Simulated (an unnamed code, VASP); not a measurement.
# SnGe7 (Ge0.86Sn0.14, diamond): VASP beside the unnamed code, part 2 of 2

Aim: how closely do two programs agree when they are given the same cell, functional and k mesh? The cell is invented: As first built, before any earlier steps moved the atoms or strained the cell (in the runner's words): 1x2x2 conventional cells of the Ge type (32 atoms: 28 Ge, 4 Sn); Ge/Sn share their sites, the best of 600 random draws by like-pair counts in two shells; start lattice by linear mixing of the end members' cells; atoms moved at random by 0.02 A. It may not be a known or stable phase. Of the first pair: The structure shown is the start of the unnamed-code relaxation below; VASP solves that cell, so the two are compared at the walk's first step.

VASP 6.6.1 and the unnamed code.

So far: The structure; the unnamed code: relaxation, PBEsol.

### Step 3. VASP: single point, PBEsol, start cell, pair 1

Level of this step: PBEsol; plane waves and PAW (Ge_d, Sn_d); invented cell (VASP).

The same cell, functional, mesh and smearing now go to VASP, with its own data sets.

Lines of VASP's logs that name or quote its potential files are left out.

INCAR reads:

```
SYSTEM = SnGe7
PREC = Accurate
ENCUT = 410
EDIFF = 1E-06
NELM = 120
ISMEAR = -1
SIGMA = 0.01
LREAL = Auto
ALGO = Normal
GGA = PS
NBANDS = 260
LORBIT = 11
LWAVE = .FALSE.
LCHARG = .FALSE.
ISIF = 2
ISYM = 0
LASPH = .TRUE.
GGA_COMPAT = .FALSE.
EFERMI = MIDGAP
KPAR = 4
```

POSCAR reads:

```
SnGe7
1.0
    5.7710600000      0.0000000000      0.0000000000
    0.0000000000     11.5421200000      0.0000000000
    0.0000000000      0.0000000000     11.5421200000
Ge Sn
28 4
Direct
    0.0038987638      0.9999722755      0.2478487488
    0.2505258999      0.3737614927      0.1255488593
    0.0003292289      0.2478227570      0.0013429075
    0.2521547168      0.1266405132      0.3751823755
    0.4983833126      0.0020013654      0.0001039670
    0.7527040093      0.3749137940      0.3731463544
    0.4986085745      0.2477534456      0.2484119035
    0.7485106722      0.1239287063      0.1289104601
    0.9967839530      0.9992964897      0.7507026439
    0.2570758232      0.3751130642      0.6260028487
    0.9992098505      0.2484205675      0.4989031478
    0.5031484684      0.2498067946      0.7500528499
    0.7498968994      0.1271776762      0.6277356326
    0.0001559506      0.4991370736      0.2493389429
    0.2449463357      0.8745013914      0.1260167110
    0.0019407180      0.7489958517      0.9999722755
    0.2486025098      0.6250671454      0.3767332171
    0.5009131771      0.4987298694      0.9993138176
    0.7476269524      0.8752031689      0.3744286145
    0.4954029242      0.7489698600      0.2512016857
    0.7461194304      0.6232390583      0.1254882119
    0.0070004471      0.5005319647      0.7485539918
    0.9988979494      0.7508239388      0.5025593219
    0.2552044165      0.6232303944      0.8741375068
    0.4991803932      0.5000034656      0.5010691277
    0.7511791595      0.8748132925      0.8775770829
    0.5002893749      0.7474969936      0.7500181942
    0.7483893773      0.6246772690      0.6281861564
    0.2517215208      0.1227590772      0.8752464885
    0.5016062907      0.9992618340      0.5014936597
    0.7483547217      0.3761873902      0.8740075480
    0.2472336105      0.8764681012      0.6224506416
```

KPOINTS reads:

```
Points of the shifted mesh
12
Reciprocal
 0.0000000000  0.2500000000  0.2500000000 1
 0.0000000000  0.2500000000  0.7500000000 1
 0.0000000000  0.7500000000  0.2500000000 1
 0.0000000000  0.7500000000  0.7500000000 1
 0.3333333333  0.2500000000  0.2500000000 1
 0.3333333333  0.2500000000  0.7500000000 1
 0.3333333333  0.7500000000  0.2500000000 1
 0.3333333333  0.7500000000  0.7500000000 1
 0.6666666667  0.2500000000  0.2500000000 1
 0.6666666667  0.2500000000  0.7500000000 1
 0.6666666667  0.7500000000  0.2500000000 1
 0.6666666667  0.7500000000  0.7500000000 1
```

The projector-augmented-wave data sets are Ge_d and Sn_d (PBE family, release 64).

The run is started by

```bash
mpirun -np 4 vasp_std
```

Numbers of over 12 decimals in the logs are rounded to 6 here.

The log of the run:

```text
[banner, memory and clock lines left out]
running    4 mpi-ranks, on    1 nodes
[...]
|                                                                             |
|               ----> ADVICE to this user running VASP <----                  |
|                                                                             |
|     You enforced a specific xc type in the INCAR file but a different       |
|     [... a line on the potential file left out ...]
|     I HOPE YOU KNOW WHAT YOU ARE DOING!                                     |
|                                                                             |

 LDA part: xc-table for (Slater+PW92), standard interpolation
 POSCAR, INCAR and KPOINTS ok, starting setup
[...]
entering main loop
       N       E                     dE             d eps       ncg     rms          rms(c)
DAV:   1     0.710782124208E+04    0.71078E+04   -0.15661E+05  6712   0.403E+03
DAV:   2     0.161130744067E+04   -0.54965E+04   -0.53229E+04  6240   0.101E+03
DAV:   3     0.950030128837E+02   -0.15163E+04   -0.14464E+04  6352   0.299E+02
DAV:   4    -0.138941690700E+03   -0.23394E+03   -0.22133E+03  6988   0.119E+02
[...]
DAV:  14    -0.152818978335E+03   -0.40726E-04   -0.41961E-04  6848   0.140E-01    0.628E-03
DAV:  15    -0.152818982372E+03   -0.40372E-05   -0.49668E-05  5496   0.546E-02    0.450E-03
DAV:  16    -0.152818982631E+03   -0.25934E-06   -0.70642E-06  5536   0.462E-02
   1 F= -.15281898E+03 E0= -.15281898E+03  d E =-.108713E-06
```

Hardware: 4 MPI ranks of Intel Xeon Platinum 8259CL at 2.50GHz (Skylake/Cascade Lake), shared host.

OUTCAR, selected parts (step 3):

```text
  Total        4.2263141      4.5538433      4.3492673      0.2713920      0.1297230     -1.5206702
  in kB        8.8073568      9.4899059      9.0635831      0.5655629      0.2703342     -3.1689754
  external PRESSURE =       9.1202819 kB  Pullay stress =       0.0000000 kB

 POSITION                                       TOTAL-FORCE (eV/Angst)
 -----------------------------------------------------------------------------------
      0.02250     11.54180      2.86070        -0.211649      0.011676      0.457412
      1.44580      4.31400      1.44910        -0.038676      0.042161     -0.108667
      0.00190      2.86040      0.01550        -0.213575      0.196270      1.347899
      1.45520      1.46170      4.33040        -0.743545      0.436713     -0.753775
      2.87620      0.02310      0.00120         1.039762     -1.249436      1.155957
      4.34390      4.32730      4.30690        -0.255201     -0.081713      0.161071
      2.87750      2.85960      2.86720         0.039201      0.376935      0.258216
      4.31970      1.43040      1.48790         0.137517     -0.062326     -0.398340
      5.75250     11.53400      8.66470        -1.452833     -0.018957      0.080392
      1.48360      4.32960      7.22540        -0.290012     -0.204437     -0.308778
      5.76650      2.86730      5.75840         0.119614      0.339091      0.218290
      2.90370      2.88330      8.65720        -0.242754     -0.012652     -1.339895
      4.32770      1.46790      7.24540         0.788041      0.489818      0.388361
      0.00090      5.76110      2.87790         0.124712      0.088248      0.053367
[...]
-----------------------------------------------------------------------------------
    total drift:                               -0.001834     -0.011739      0.000502

  FREE ENERGIE OF THE ION-ELECTRON SYSTEM (eV)
  ---------------------------------------------------
  free  energy   TOTEN  =      -152.8189826310 eV

  energy  without entropy=     -152.8189825223  energy(sigma->0) =     -152.81898258

[... 3 further parts left out ...]
[key lines of the parts left out:]
E-fermi :   5.0820
```

The run ends at a pressure of 0.91 GPa, with forces up to 2.5 eV/Å.

### Step 4. Comparison

Known differences besides the potentials themselves: the cutoff is 420 eV in the unnamed code and 410 eV in VASP (PREC = Accurate, projectors in real space); the unnamed code makes its cores anew for this functional, VASP keeps those of its PBE data sets. Total energies have different zeros and are not compared.

Forces on 7 of the 32 atoms, those with the largest forces and the largest differences (eV/Å; atoms numbered as in POSCAR):

```
atom         unnamed x, y, z            VASP x, y, z
 Ge5    1.042, -1.253, 1.158    1.040, -1.249, 1.156
 Ge9   -1.454, -0.019, 0.079   -1.453, -0.019, 0.080
Ge18    -0.965, 0.815, 0.966    -0.963, 0.813, 0.963
Ge19   1.029, -0.839, -0.871   1.026, -0.839, -0.871
Ge23  -1.129, -1.083, -1.109  -1.129, -1.081, -1.108
Sn30    1.386, 1.646, -1.333    1.390, 1.652, -1.339
Sn32   -1.048, -1.416, 1.806   -1.054, -1.421, 1.810
```

The forces differ by 2.0 meV/Å r.m.s., which is 0.3 % of the r.m.s. force of 0.632 eV/Å (both taken over all components).

### Step 5. The unnamed code: relaxation, PBEsol

This run makes the geometry at which the two programs are then compared. The cell compared in this pair holds 774.33 Å³, against 768.82 Å³ for the pair before.

The structure compared here is the end of the unnamed-code relaxation.

This is the run of step 2 again, met here at its other cell.

### Step 6. VASP: single point, PBEsol, relaxed cell, pair 2

The same cell, functional, mesh and smearing now go to VASP, with its own data sets.

INCAR: that of step 3 with these lines changed.

```diff
@@ -2,3 +2,3 @@
 PREC = Accurate
-ENCUT = 410
+ENCUT = 500
 EDIFF = 1E-06
```

POSCAR reads:

```
SnGe7
1.0
    5.7796850000      0.0021070000      0.0006430000
    0.0042140000     11.5699400000      0.0010860000
    0.0012860000      0.0010860000     11.5795950000
Ge Sn
28 4
Direct
    0.0041500000      0.9983200000      0.2477900000
    0.2489900000      0.3773300000      0.1305500000
    0.9997200000      0.2501400000      0.0146200000
    0.2370500000      0.1324300000      0.3675800000
    0.5125700000      0.9921100000      0.0078900000
    0.7477200000      0.3757600000      0.3750700000
    0.4987200000      0.2522100000      0.2499700000
    0.7479300000      0.1222800000      0.1307200000
    0.9715800000      0.9997600000      0.7544500000
    0.2526200000      0.3782000000      0.6185900000
    0.0016300000      0.2547100000      0.4981900000
    0.4979200000      0.2532500000      0.7388500000
    0.7613900000      0.1329200000      0.6256300000
    0.9976600000      0.4996600000      0.2513500000
    0.2527900000      0.8726000000      0.1264100000
    0.0029900000      0.7493600000      0.0011600000
    0.2517200000      0.6218000000      0.3732900000
    0.4855000000      0.5051200000      0.0075900000
    0.7624900000      0.8675200000      0.3653400000
    0.4988100000      0.7475000000      0.2489900000
    0.7492200000      0.6251800000      0.1260500000
    0.0174800000      0.5058900000      0.7439200000
    0.9889500000      0.7398800000      0.4922900000
    0.2516300000      0.6253000000      0.8779900000
    0.5009900000      0.4999100000      0.4981100000
    0.7488300000      0.8708900000      0.8804500000
    0.5136500000      0.7414900000      0.7587300000
    0.7496600000      0.6218500000      0.6232400000
    0.2529700000      0.1231600000      0.8781500000
    0.5102100000      0.0043300000      0.4921500000
    0.7511900000      0.3790300000      0.8761600000
    0.2372600000      0.8668200000      0.6304000000
```

KPOINTS is that of step 3.

The run is started by

```bash
mpirun -np 4 vasp_std
```

The log of the run:

```text
[banner, memory and clock lines left out]
running    4 mpi-ranks, on    1 nodes
[...]
[... a notice as in an earlier step ...]

 LDA part: xc-table for (Slater+PW92), standard interpolation
 POSCAR, INCAR and KPOINTS ok, starting setup
[...]
entering main loop
       N       E                     dE             d eps       ncg     rms          rms(c)
DAV:   1     0.772101511484E+04    0.77210E+04   -0.17299E+05  6824   0.443E+03
DAV:   2     0.181411282148E+04   -0.59069E+04   -0.56970E+04  6240   0.114E+03
DAV:   3     0.147727736010E+03   -0.16664E+04   -0.16033E+04  6240   0.326E+02
DAV:   4    -0.134440195661E+03   -0.28217E+03   -0.26465E+03  6956   0.131E+02
[...]
DAV:  16    -0.154283500219E+03   -0.10154E-05   -0.14653E-05  8320   0.331E-02    0.243E-03
DAV:  17    -0.154283500871E+03   -0.65223E-06   -0.11024E-05  5480   0.211E-02    0.212E-03
DAV:  18    -0.154283500774E+03    0.96668E-07   -0.12047E-06  3648   0.112E-02
   1 F= -.15428350E+03 E0= -.15428350E+03  d E =-.121772E-05
```

Parts of OUTCAR (step 6):

```text
  Total       -0.6327414     -0.6911510     -0.6223589     -0.2622253      0.0797472      0.0642756
  in kB       -1.3092067     -1.4300622     -1.2877243     -0.5425710      0.1650051      0.1329928
  external PRESSURE =      -1.3423311 kB  Pullay stress =       0.0000000 kB

 POSITION                                       TOTAL-FORCE (eV/Angst)
 -----------------------------------------------------------------------------------
      0.02851     11.55078      2.87039        -0.004935      0.002815      0.002407
      1.44084      4.36635      1.51229        -0.003430     -0.001169      0.004021
      5.77914      2.89623      0.17021         0.003952      0.000552     -0.001367
      1.37111      1.53311      4.25672        -0.000118     -0.003998     -0.000273
      2.96668     11.47974      0.09277        -0.001549      0.003499     -0.001924
      4.32365      4.34950      4.34405         0.000186     -0.000698      0.002711
      2.88383      2.91938      2.89515         0.000284      0.000441     -0.001710
      4.32348      1.41649      1.51430         0.005644     -0.002062     -0.002386
      5.62061     11.57003      8.73794        -0.000658      0.003925      0.002254
      1.46245      4.37696      7.16359        -0.000579      0.000769      0.007114
      0.01113      2.94752      5.76912         0.001926      0.000561      0.000483
      2.87984      2.93194      8.55618         0.001855     -0.004223     -0.005579
      4.40196      1.54016      7.24518        -0.000370     -0.001104     -0.002272
      5.76859      5.78341      2.91172         0.003872     -0.000127     -0.002305
[...]
-----------------------------------------------------------------------------------
    total drift:                                0.003527     -0.013434      0.001088

  FREE ENERGIE OF THE ION-ELECTRON SYSTEM (eV)
  ---------------------------------------------------
  free  energy   TOTEN  =      -154.2835007744 eV

  energy  without entropy=     -154.2834995567  energy(sigma->0) =     -154.28350017

[... 1 part as in an earlier step ...]

[... 2 further parts left out ...]
[key lines of the parts left out:]
E-fermi :   5.0071
```

The run ends at a pressure of -0.13 GPa, with forces up to 0.0095 eV/Å.

### Step 7. Side by side

What differs besides the data sets and the points named for the pairs above, as far as they apply: the cutoff is 420 eV in the unnamed code and 500 eV in VASP (PREC = Accurate, projectors in real space); the unnamed code's pressure holds a Pulay correction, VASP's none. Total energies have different zeros and are not compared.

Compared:

```
              quantity  unnamed  VASP  difference
        pressure (GPa)    0.00  -0.13       +0.13
gap on the k mesh (eV)   0.227  0.231      -0.005
```

The largest component of a force difference here is 9 meV/Å. A gap on the mesh is an upper bound, since the band edges may lie between its points.

### Step 8. Summary of results

```
r.m.s. force difference (single point, PBEsol, start cell, pair 1)           : 0.32 % of the r.m.s. force
difference in gap on the k mesh (single point, PBEsol, relaxed cell, pair 2) : -0.0045 eV
```

**Reading.** The r.m.s. force difference is 0.32 % of the r.m.s. force (single point, PBEsol, start cell, pair 1), within the 3 % picked in this series as the mark of a large difference. How closely two codes agree says nothing of how well the functional describes the real material.

[Lines on the potential files, build, host, timing and source positions are cut from VASP's logs without a mark.]

[Logs are printed without paths, hosts, clocks, repeated set-up lines and the standing remarks that a program may print on its own settings, such as how far it seeks lower states.]

[Hosts, paths, dates, database ids (printed as entryN), source tags and the programs' standing remarks are cut or masked in the printed files.]

[VASP runs that did not converge can be left out without a line of their own.]
